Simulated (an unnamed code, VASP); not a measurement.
# Cross-check of CoSi2 between VASP and the unnamed code

Wanted: the spread between two codes on one cell, functional and k mesh. The cell is taken from a series of runs on this material, whose earlier steps may have relaxed, scaled, displaced or heated it; both programs get it as it stands.

Main program and level: unnamed code; plane waves, with VASP 6.6.1 beside it; PBEsol.

**1. Starting point**

The structure is tetragonal, space group I4/mmm (No. 139). Conventional cell: a = 3.606 Å, b = 3.606 Å, c = 5.609 Å, α = 90.00°, β = 90.00°, γ = 90.00°. Nearest to Si lie 4 Co at 2.28 Å and 4 Si at 2.55 Å. Nearest to Co lie 8 Si at 2.28 Å. Farther neighbours are not listed.

Coordinates:

```cif
data_structure
_symmetry_space_group_name_H-M 'I4/mmm'
_symmetry_Int_Tables_number 139
_cell_length_a 3.6063
_cell_length_b 3.6063
_cell_length_c 5.6087
_cell_angle_alpha 90.000
_cell_angle_beta 90.000
_cell_angle_gamma 90.000
_cell_volume 72.94
loop_
_atom_site_label
_atom_site_type_symbol
_atom_site_symmetry_multiplicity
_atom_site_Wyckoff_symbol
_atom_site_fract_x
_atom_site_fract_y
_atom_site_fract_z
_atom_site_occupancy
Si1 Si 4 d 0.00000 0.50000 0.25000 1
Co1 Co 2 a 0.00000 0.00000 0.00000 1
```

**2. VASP: zone-centre phonons, PBEsol**

Second derivatives magnify differences that forces hide, and they need a tight electronic threshold.

Lines of VASP's logs that name or quote its potential files are left out.

Input file INCAR:

```
SYSTEM = CoSi2
PREC = Accurate
ENCUT = 600
EDIFF = 1E-08
NELM = 120
ISMEAR = 1
SIGMA = 0.2
LREAL = .FALSE.
ALGO = Normal
GGA = PS
NBANDS = 14
LASPH = .TRUE.
LORBIT = 11
LWAVE = .FALSE.
LCHARG = .FALSE.
ISIF = 2
IBRION = 8
GGA_COMPAT = .FALSE.
KPAR = 2
```

Input file POSCAR:

```
CoSi2
1.0
    0.0000000000      2.5500240230      2.8043281626
    2.5500240230      0.0000000000      2.8043281626
    2.5500240230      2.5500240230      0.0000000000
Si Co
2 1
Direct
    0.2500000000      0.2500000000      0.2500000000
    0.7500000000      0.7500000000      0.7500000000
    0.0000000000      0.0000000000      0.0000000000
```

Input file KPOINTS:

```
Automatic mesh
0
Gamma
16 16 16
0 0 0
```

Potentials, in the order of the species: Si and Co (PBE family, release 64).

On the command line:

```
$ mpirun -np 2 vasp_std
```

Numbers of over 12 decimals in the logs are rounded to 6 here.

The program printed:

```text
[banner, memory and clock lines left out]
running    2 mpi-ranks, on    1 nodes
 distrk:  each k-point on    1 cores,    2 groups
 distr:  one band on    1 cores,    1 groups

 POSCAR found type information on POSCAR SiCo
 POSCAR found :  2 types and       3 ions
|                                                                             |
|               ----> ADVICE to this user running VASP <----                  |
|                                                                             |
|     You enforced a specific xc type in the INCAR file but a different       |
|     [... a line on the potential file left out ...]
|     I HOPE YOU KNOW WHAT YOU ARE DOING!                                     |
|                                                                             |

 LDA part: xc-table for (Slater+PW92), standard interpolation
 POSCAR, INCAR and KPOINTS ok, starting setup
 FFT: planning ... GRIDC
 FFT: planning ... GRID_SOFT
 FFT: planning ... GRID
 WAVECAR not read
 entering main loop
       N       E                     dE             d eps       ncg     rms          rms(c)
DAV:   1     0.704394689897E+02    0.70439E+02   -0.76882E+03  9788   0.132E+03
DAV:   2    -0.183640846003E+02   -0.88804E+02   -0.81043E+02 10156   0.244E+02
DAV:   3    -0.224766808917E+02   -0.41126E+01   -0.39962E+01 12904   0.586E+01
DAV:   4    -0.225592089384E+02   -0.82528E-01   -0.82426E-01 11598   0.771E+00
DAV:   5    -0.225616221543E+02   -0.24132E-02   -0.24129E-02 13188   0.141E+00    0.159E+01
DAV:   6    -0.260867549757E+02   -0.35251E+01   -0.31724E+01 11206   0.124E+02    0.176E+01
DAV:   7    -0.209303680180E+02    0.51564E+01   -0.14115E+01 12362   0.972E+01    0.376E+00
DAV:   8    -0.209340882717E+02   -0.37203E-02   -0.96455E-01 11836   0.714E+00    0.196E+00
DAV:   9    -0.208951679216E+02    0.38920E-01   -0.95556E-02 12352   0.634E+00    0.463E-01
DAV:  10    -0.208946926909E+02    0.47523E-03   -0.68842E-03 14644   0.119E+00    0.105E-01
DAV:  11    -0.208945597636E+02    0.13293E-03   -0.56498E-04 14466   0.458E-01    0.432E-02
DAV:  12    -0.208945671939E+02   -0.74303E-05   -0.29836E-05 11602   0.458E-02    0.209E-02
DAV:  13    -0.208945661498E+02    0.10441E-05   -0.25158E-06 14662   0.222E-02    0.599E-03
DAV:  14    -0.208945661479E+02    0.18722E-08   -0.69755E-07 14972   0.110E-02    0.259E-03
DAV:  15    -0.208945662104E+02   -0.62446E-07   -0.10907E-07 15194   0.578E-03    0.747E-04
DAV:  16    -0.208945662307E+02   -0.20316E-07   -0.10903E-08  7196   0.146E-03    0.209E-04
DAV:  17    -0.208945662283E+02    0.24020E-08   -0.40720E-09  6530   0.777E-04
   1 F= -.20894566E+02 E0= -.20894593E+02  d E =0.796683E-04
 Linear response reoptimize wavefunctions to high precision
DAV:   1    -0.208945662308E+02   -0.24779E-08   -0.10012E-09  7802   0.483E-04
DAV:   2    -0.208945662308E+02   -0.36835E-10   -0.25224E-10  6146   0.149E-04
 Linear response DOF=           4
 Linear response progress:
  Degree of freedom:   1/  4
       N       E                     dE             d eps       ncg     rms          rms(c)
RMM:   1    -0.205574290998E-01   -0.20557E-01    0.36298E-02 77949   0.132E+00
RMM:   2    -0.181884402492E-01    0.23690E-02   -0.86864E-04 43203   0.587E-01    0.114E-01
RMM:   3    -0.184147630431E-01   -0.22632E-03   -0.54537E-04 50834   0.181E-01    0.584E-02
RMM:   4    -0.186578575165E-01   -0.24309E-03   -0.10742E-04 48030   0.776E-02    0.996E-03
RMM:   5    -0.186466408521E-01    0.11217E-04   -0.91676E-06 53057   0.231E-02    0.554E-03
RMM:   6    -0.186311391521E-01    0.15502E-04   -0.10279E-06 53209   0.767E-03    0.116E-03
RMM:   7    -0.186409896450E-01   -0.98505E-05   -0.19037E-07 48980   0.376E-03    0.785E-04
RMM:   8    -0.186425793219E-01   -0.15897E-05   -0.46830E-08 51678   0.184E-03    0.495E-04
RMM:   9    -0.186401286126E-01    0.24507E-05   -0.10046E-08 51515   0.783E-04    0.870E-05
RMM:  10    -0.186401681588E-01   -0.39546E-07   -0.10310E-09 55389   0.230E-04    0.242E-05
RMM:  11    -0.186402662583E-01   -0.98099E-07   -0.46345E-10 56540   0.760E-05    0.963E-06
RMM:  12    -0.186402564908E-01    0.97675E-08   -0.67074E-10 57176   0.253E-05    0.196E-06
 first order change of Fermi-energy  -0.56176E-05
 force on displaced ion       1 direction 1 : -11.350  -0.000   0.000
 Linear response progress:
  Degree of freedom:   2/  4
       N       E                     dE             d eps       ncg     rms          rms(c)
RMM:   1    -0.210191883869E-01   -0.21019E-01    0.18368E-02 41349   0.134E+00
RMM:   2    -0.179683667731E-01    0.30508E-02   -0.11229E-03 24890   0.605E-01    0.962E-02
RMM:   3    -0.181650952120E-01   -0.19673E-03   -0.55564E-04 28683   0.183E-01    0.525E-02
RMM:   4    -0.183597908405E-01   -0.19470E-03   -0.89861E-05 27182   0.752E-02    0.866E-03
RMM:   5    -0.183484231972E-01    0.11368E-04   -0.71949E-06 29532   0.216E-02    0.584E-03
RMM:   6    -0.183288490693E-01    0.19574E-04   -0.96051E-07 25673   0.134E-02    0.446E-03
RMM:   7    -0.183285438973E-01    0.30517E-06   -0.94681E-07 24225   0.925E-03    0.728E-04
RMM:   8    -0.183359985324E-01   -0.74546E-05   -0.16862E-07 28936   0.280E-03    0.472E-04
RMM:   9    -0.183353954309E-01    0.60310E-06    0.52709E-10 30936   0.959E-04    0.149E-04
RMM:  10    -0.183349666212E-01    0.42881E-06   -0.17969E-08 28462   0.451E-04    0.555E-05
RMM:  11    -0.183349648240E-01    0.17972E-08   -0.30100E-10 32051   0.155E-04    0.185E-05
 first order change of Fermi-energy  -0.10759E-03
 force on displaced ion       1 direction 3 :  -0.000  -0.000  -8.459
 Linear response progress:
  Degree of freedom:   3/  4
       N       E                     dE             d eps       ncg     rms          rms(c)
RMM:   1    -0.175769721829E+00   -0.17577E+00   -0.12928E-01 28286   0.268E+00
RMM:   2    -0.172580308304E+00    0.31894E-02   -0.29882E-03 24757   0.727E-01    0.195E-01
RMM:   3    -0.172519851203E+00    0.60457E-04   -0.51796E-04 27014   0.174E-01    0.114E-01
RMM:   4    -0.173173898829E+00   -0.65405E-03   -0.37051E-04 28829   0.137E-01    0.837E-03
RMM:   5    -0.173134858052E+00    0.39041E-04   -0.14065E-05 29066   0.336E-02    0.501E-03
RMM:   6    -0.173111885534E+00    0.22973E-04   -0.11099E-06 29529   0.858E-03    0.204E-03
RMM:   7    -0.173101245632E+00    0.10640E-04   -0.14947E-07 25540   0.454E-03    0.109E-03
RMM:   8    -0.173092356844E+00    0.88888E-05   -0.31962E-08 28201   0.192E-03    0.322E-04
RMM:   9    -0.173089498580E+00    0.28583E-05   -0.53978E-09 28599   0.611E-04    0.669E-05
RMM:  10    -0.173088885933E+00    0.61265E-06   -0.16902E-09 30593   0.203E-04    0.231E-05
RMM:  11    -0.173088893014E+00   -0.70807E-08   -0.12179E-09 30900   0.759E-05    0.612E-06
 first order change of Fermi-energy   0.14925E-04
 force on displaced ion       3 direction 1 : -13.787   0.000   0.000
 Linear response progress:
  Degree of freedom:   4/  4
       N       E                     dE             d eps       ncg     rms          rms(c)
RMM:   1    -0.176870983792E+00   -0.17687E+00   -0.13804E-01 15948   0.271E+00
RMM:   2    -0.172378684190E+00    0.44923E-02   -0.32811E-03 13784   0.780E-01    0.200E-01
RMM:   3    -0.172283170193E+00    0.95514E-04   -0.69860E-04 15139   0.199E-01    0.116E-01
RMM:   4    -0.172830933097E+00   -0.54776E-03   -0.35094E-04 16204   0.131E-01    0.126E-02
RMM:   5    -0.172831134916E+00   -0.20182E-06   -0.19956E-05 16227   0.368E-02    0.498E-03
RMM:   6    -0.172822187212E+00    0.89477E-05   -0.12069E-06 16592   0.901E-03    0.177E-03
RMM:   7    -0.172809027378E+00    0.13160E-04   -0.13966E-07 14721   0.390E-03    0.121E-03
RMM:   8    -0.172803394614E+00    0.56328E-05   -0.30554E-08 14043   0.228E-03    0.416E-04
RMM:   9    -0.172800381433E+00    0.30132E-05   -0.75637E-09 16394   0.796E-04    0.640E-05
RMM:  10    -0.172800200987E+00    0.18045E-06   -0.17829E-09 17556   0.188E-04    0.318E-05
RMM:  11    -0.172799835445E+00    0.36554E-06   -0.11814E-09 16561   0.824E-05    0.597E-06
RMM:  12    -0.172799911994E+00   -0.76548E-07   -0.11946E-09 17586   0.382E-05    0.266E-06
RMM:  13    -0.172799898057E+00    0.13937E-07   -0.11945E-09 18492   0.229E-05    0.604E-07
RMM:  14    -0.172799890090E+00    0.79670E-08   -0.14511E-09 15216   0.167E-05    0.329E-07
 first order change of Fermi-energy  -0.78220E-04
 force on displaced ion       3 direction 3 :   0.000   0.000 -13.771
 Linear response finished
```

OUTCAR, selected parts (step 2):

```text
ion  position               nearest neighbor table
   1  0.250  0.250  0.250-   3 2.28   3 2.28   3 2.28   3 2.28   2 2.55   2 2.55   2 2.55   2 2.55
                             2 2.80   2 2.80
   2  0.750  0.750  0.750-   3 2.28   3 2.28   3 2.28   3 2.28   1 2.55   1 2.55   1 2.55   1 2.55
                             1 2.80   1 2.80
   3  0.000  0.000  0.000-   2 2.28   2 2.28   2 2.28   1 2.28   2 2.28   1 2.28   1 2.28   1 2.28

  LATTYP: Found a body centered tetragonal cell.
 ALAT       =     3.6062785577
 C/A-ratio  =     1.5552476703

 Subroutine GETGRP returns: Found 16 space group operations
 (whereof 16 operations were pure point group operations)

The static configuration has the point symmetry D_4h.

 Found    349 irreducible k-points:

   k-points           NKPTS =    349   k-points in BZ     NKDIM =    349   number of bands    NBANDS=     14

   dimension x,y,z NGX =    30 NGY =   30 NGZ =   30
   dimension x,y,z NGXF=    60 NGYF=   60 NGZF=   60

   ENCUT  =  600.0 eV  44.10 Ry    6.64 a.u.   7.57  7.57  7.20*2*pi/ulx,y,z

   NELECT =      17.0000    total number of electrons

 k-points in reciprocal lattice and weights: Automatic mesh
   0.00000000  0.00000000  0.00000000       0.000
   0.06250000  0.00000000  0.00000000       0.002
   0.12500000  0.00000000  0.00000000       0.002
   0.18750000  0.00000000  0.00000000       0.002
   0.25000000  0.00000000  0.00000000       0.002
   0.31250000  0.00000000  0.00000000       0.002
   0.37500000  0.00000000  0.00000000       0.002
   0.43750000  0.00000000  0.00000000       0.002
   0.50000000  0.00000000  0.00000000       0.001
[...]
-0.31250000  0.18750000  0.50000000       0.001
  -0.25000000  0.25000000  0.50000000       0.000

 average (electrostatic) potential at core
       1 -78.4187       2 -78.4187       3 -77.4538

  Total        2.1374590      2.1374590      0.0086353      0.0000000      0.0000000      0.0000000
  in kB       93.8990062     93.8990062      0.3793520      0.0000000      0.0000000      0.0000000
  external PRESSURE =      62.7257881 kB  Pullay stress =       0.0000000 kB

  energy-cutoff  :      600.00
  volume of cell :       36.47
      direct lattice vectors                 reciprocal lattice vectors
     0.000000000  2.550024023  2.804328163    -0.196076584  0.196076584  0.178295824
     2.550024023  0.000000000  2.804328163     0.196076584 -0.196076584  0.178295824
     2.550024023  2.550024023  0.000000000     0.196076584  0.196076584 -0.178295824

 POSITION                                       TOTAL-FORCE (eV/Angst)
 -----------------------------------------------------------------------------------
      1.27501      1.27501      1.40216         0.000000     -0.000000     -0.000000
      3.82504      3.82504      4.20649        -0.000000      0.000000      0.000000
      0.00000      0.00000      0.00000         0.000000     -0.000000     -0.000000
 -----------------------------------------------------------------------------------
    total drift:                                0.000000     -0.000000     -0.000000

 Eigenvectors and eigenvalues of the dynamical matrix
 ----------------------------------------------------

   1 f  =   11.726858 THz    73.682024 2PiTHz  391.165887 cm-1    48.498367 meV
             X         Y         Z           dx          dy          dz
      1.275012  1.275012  1.402164     0.707107   -0.000000    0.000000
      3.825036  3.825036  4.206492    -0.707107    0.000000   -0.000000
      0.000000  0.000000  0.000000     0.000000    0.000000    0.000000

   2 f  =   11.726858 THz    73.682024 2PiTHz  391.165887 cm-1    48.498367 meV
             X         Y         Z           dx          dy          dz
      1.275012  1.275012  1.402164    -0.000000   -0.707107   -0.000000
      3.825036  3.825036  4.206492    -0.000000    0.707107    0.000000
      0.000000  0.000000  0.000000     0.000000   -0.000000    0.000000

   3 f  =   10.825432 THz    68.018193 2PiTHz  361.097532 cm-1    44.770368 meV
             X         Y         Z           dx          dy          dz
      1.275012  1.275012  1.402164    -0.506027   -0.000000    0.000000
      3.825036  3.825036  4.206492    -0.506027   -0.000000   -0.000000
      0.000000  0.000000  0.000000     0.698479    0.000000   -0.000000

   4 f  =   10.825432 THz    68.018193 2PiTHz  361.097532 cm-1    44.770368 meV
             X         Y         Z           dx          dy          dz
      1.275012  1.275012  1.402164    -0.000000    0.506027   -0.000000
      3.825036  3.825036  4.206492    -0.000000    0.506027   -0.000000
      0.000000  0.000000  0.000000     0.000000   -0.698479    0.000000

   5 f  =   10.817624 THz    67.969134 2PiTHz  360.837082 cm-1    44.738076 meV
             X         Y         Z           dx          dy          dz
      1.275012  1.275012  1.402164    -0.000000   -0.000000   -0.505948
      3.825036  3.825036  4.206492    -0.000000   -0.000000   -0.505948
      0.000000  0.000000  0.000000    -0.000000    0.000000    0.698594

   6 f  =    9.344055 THz    58.710430 2PiTHz  311.684128 cm-1    38.643889 meV
             X         Y         Z           dx          dy          dz
      1.275012  1.275012  1.402164     0.000000   -0.000000   -0.707107
      3.825036  3.825036  4.206492     0.000000    0.000000    0.707107
      0.000000  0.000000  0.000000     0.000000   -0.000000   -0.000000

   7 f/i=    0.000395 THz     0.002485 2PiTHz    0.013191 cm-1     0.001636 meV
             X         Y         Z           dx          dy          dz
      1.275012  1.275012  1.402164    -0.000000    0.000000    0.493981
      3.825036  3.825036  4.206492    -0.000000    0.000000    0.493981
      0.000000  0.000000  0.000000    -0.000000    0.000000    0.715518

   8 f/i=    0.001350 THz     0.008480 2PiTHz    0.045020 cm-1     0.005582 meV
             X         Y         Z           dx          dy          dz
      1.275012  1.275012  1.402164    -0.239404    0.431998   -0.000000
      3.825036  3.825036  4.206492    -0.239404    0.431998   -0.000000
      0.000000  0.000000  0.000000    -0.346883    0.625939   -0.000000

   9 f/i=    0.001350 THz     0.008480 2PiTHz    0.045020 cm-1     0.005582 meV
             X         Y         Z           dx          dy          dz
      1.275012  1.275012  1.402164    -0.431998   -0.239404    0.000000
      3.825036  3.825036  4.206492    -0.431998   -0.239404    0.000000
      0.000000  0.000000  0.000000    -0.625939   -0.346883    0.000000

 ELASTIC MODULI CONTR FROM IONIC RELAXATION (kBar)
 Direction    XX          YY          ZZ          XY          YZ          ZX
 --------------------------------------------------------------------------------
 XX           0.0000      0.0000      0.0000      0.0000      0.0000      0.0000
 YY           0.0000      0.0000      0.0000      0.0000      0.0000      0.0000
 ZZ           0.0000      0.0000      0.0000      0.0000      0.0000      0.0000
 XY           0.0000      0.0000      0.0000  -1057.4879      0.0000      0.0000
 YZ           0.0000      0.0000      0.0000      0.0000   -481.8905     -0.0000
 ZX           0.0000      0.0000      0.0000      0.0000     -0.0000   -458.6952
 --------------------------------------------------------------------------------
```

This run has no spin polarisation, so a moment on Co, if there is one, isn't seen. Its electron count is odd, so without a moment it is a metal by construction. Energies printed during the response cycles are not total energies of the cell. The PAW data sets were made with PBE, which is usual practice but a small mismatch for other functionals.

(Part 1 of 2 ends here.)

[Lines on the potential files, build, host, timing and source positions are cut from VASP's logs without a mark.]

[Logs are printed without paths, hosts, clocks, repeated set-up lines and the standing remarks that a program may print on its own settings, such as how far it seeks lower states.]

[Hosts, paths, dates, database ids (printed as entryN), source tags and the programs' standing remarks are cut or masked in the printed files.]

[VASP runs that did not converge can be left out without a line of their own.]
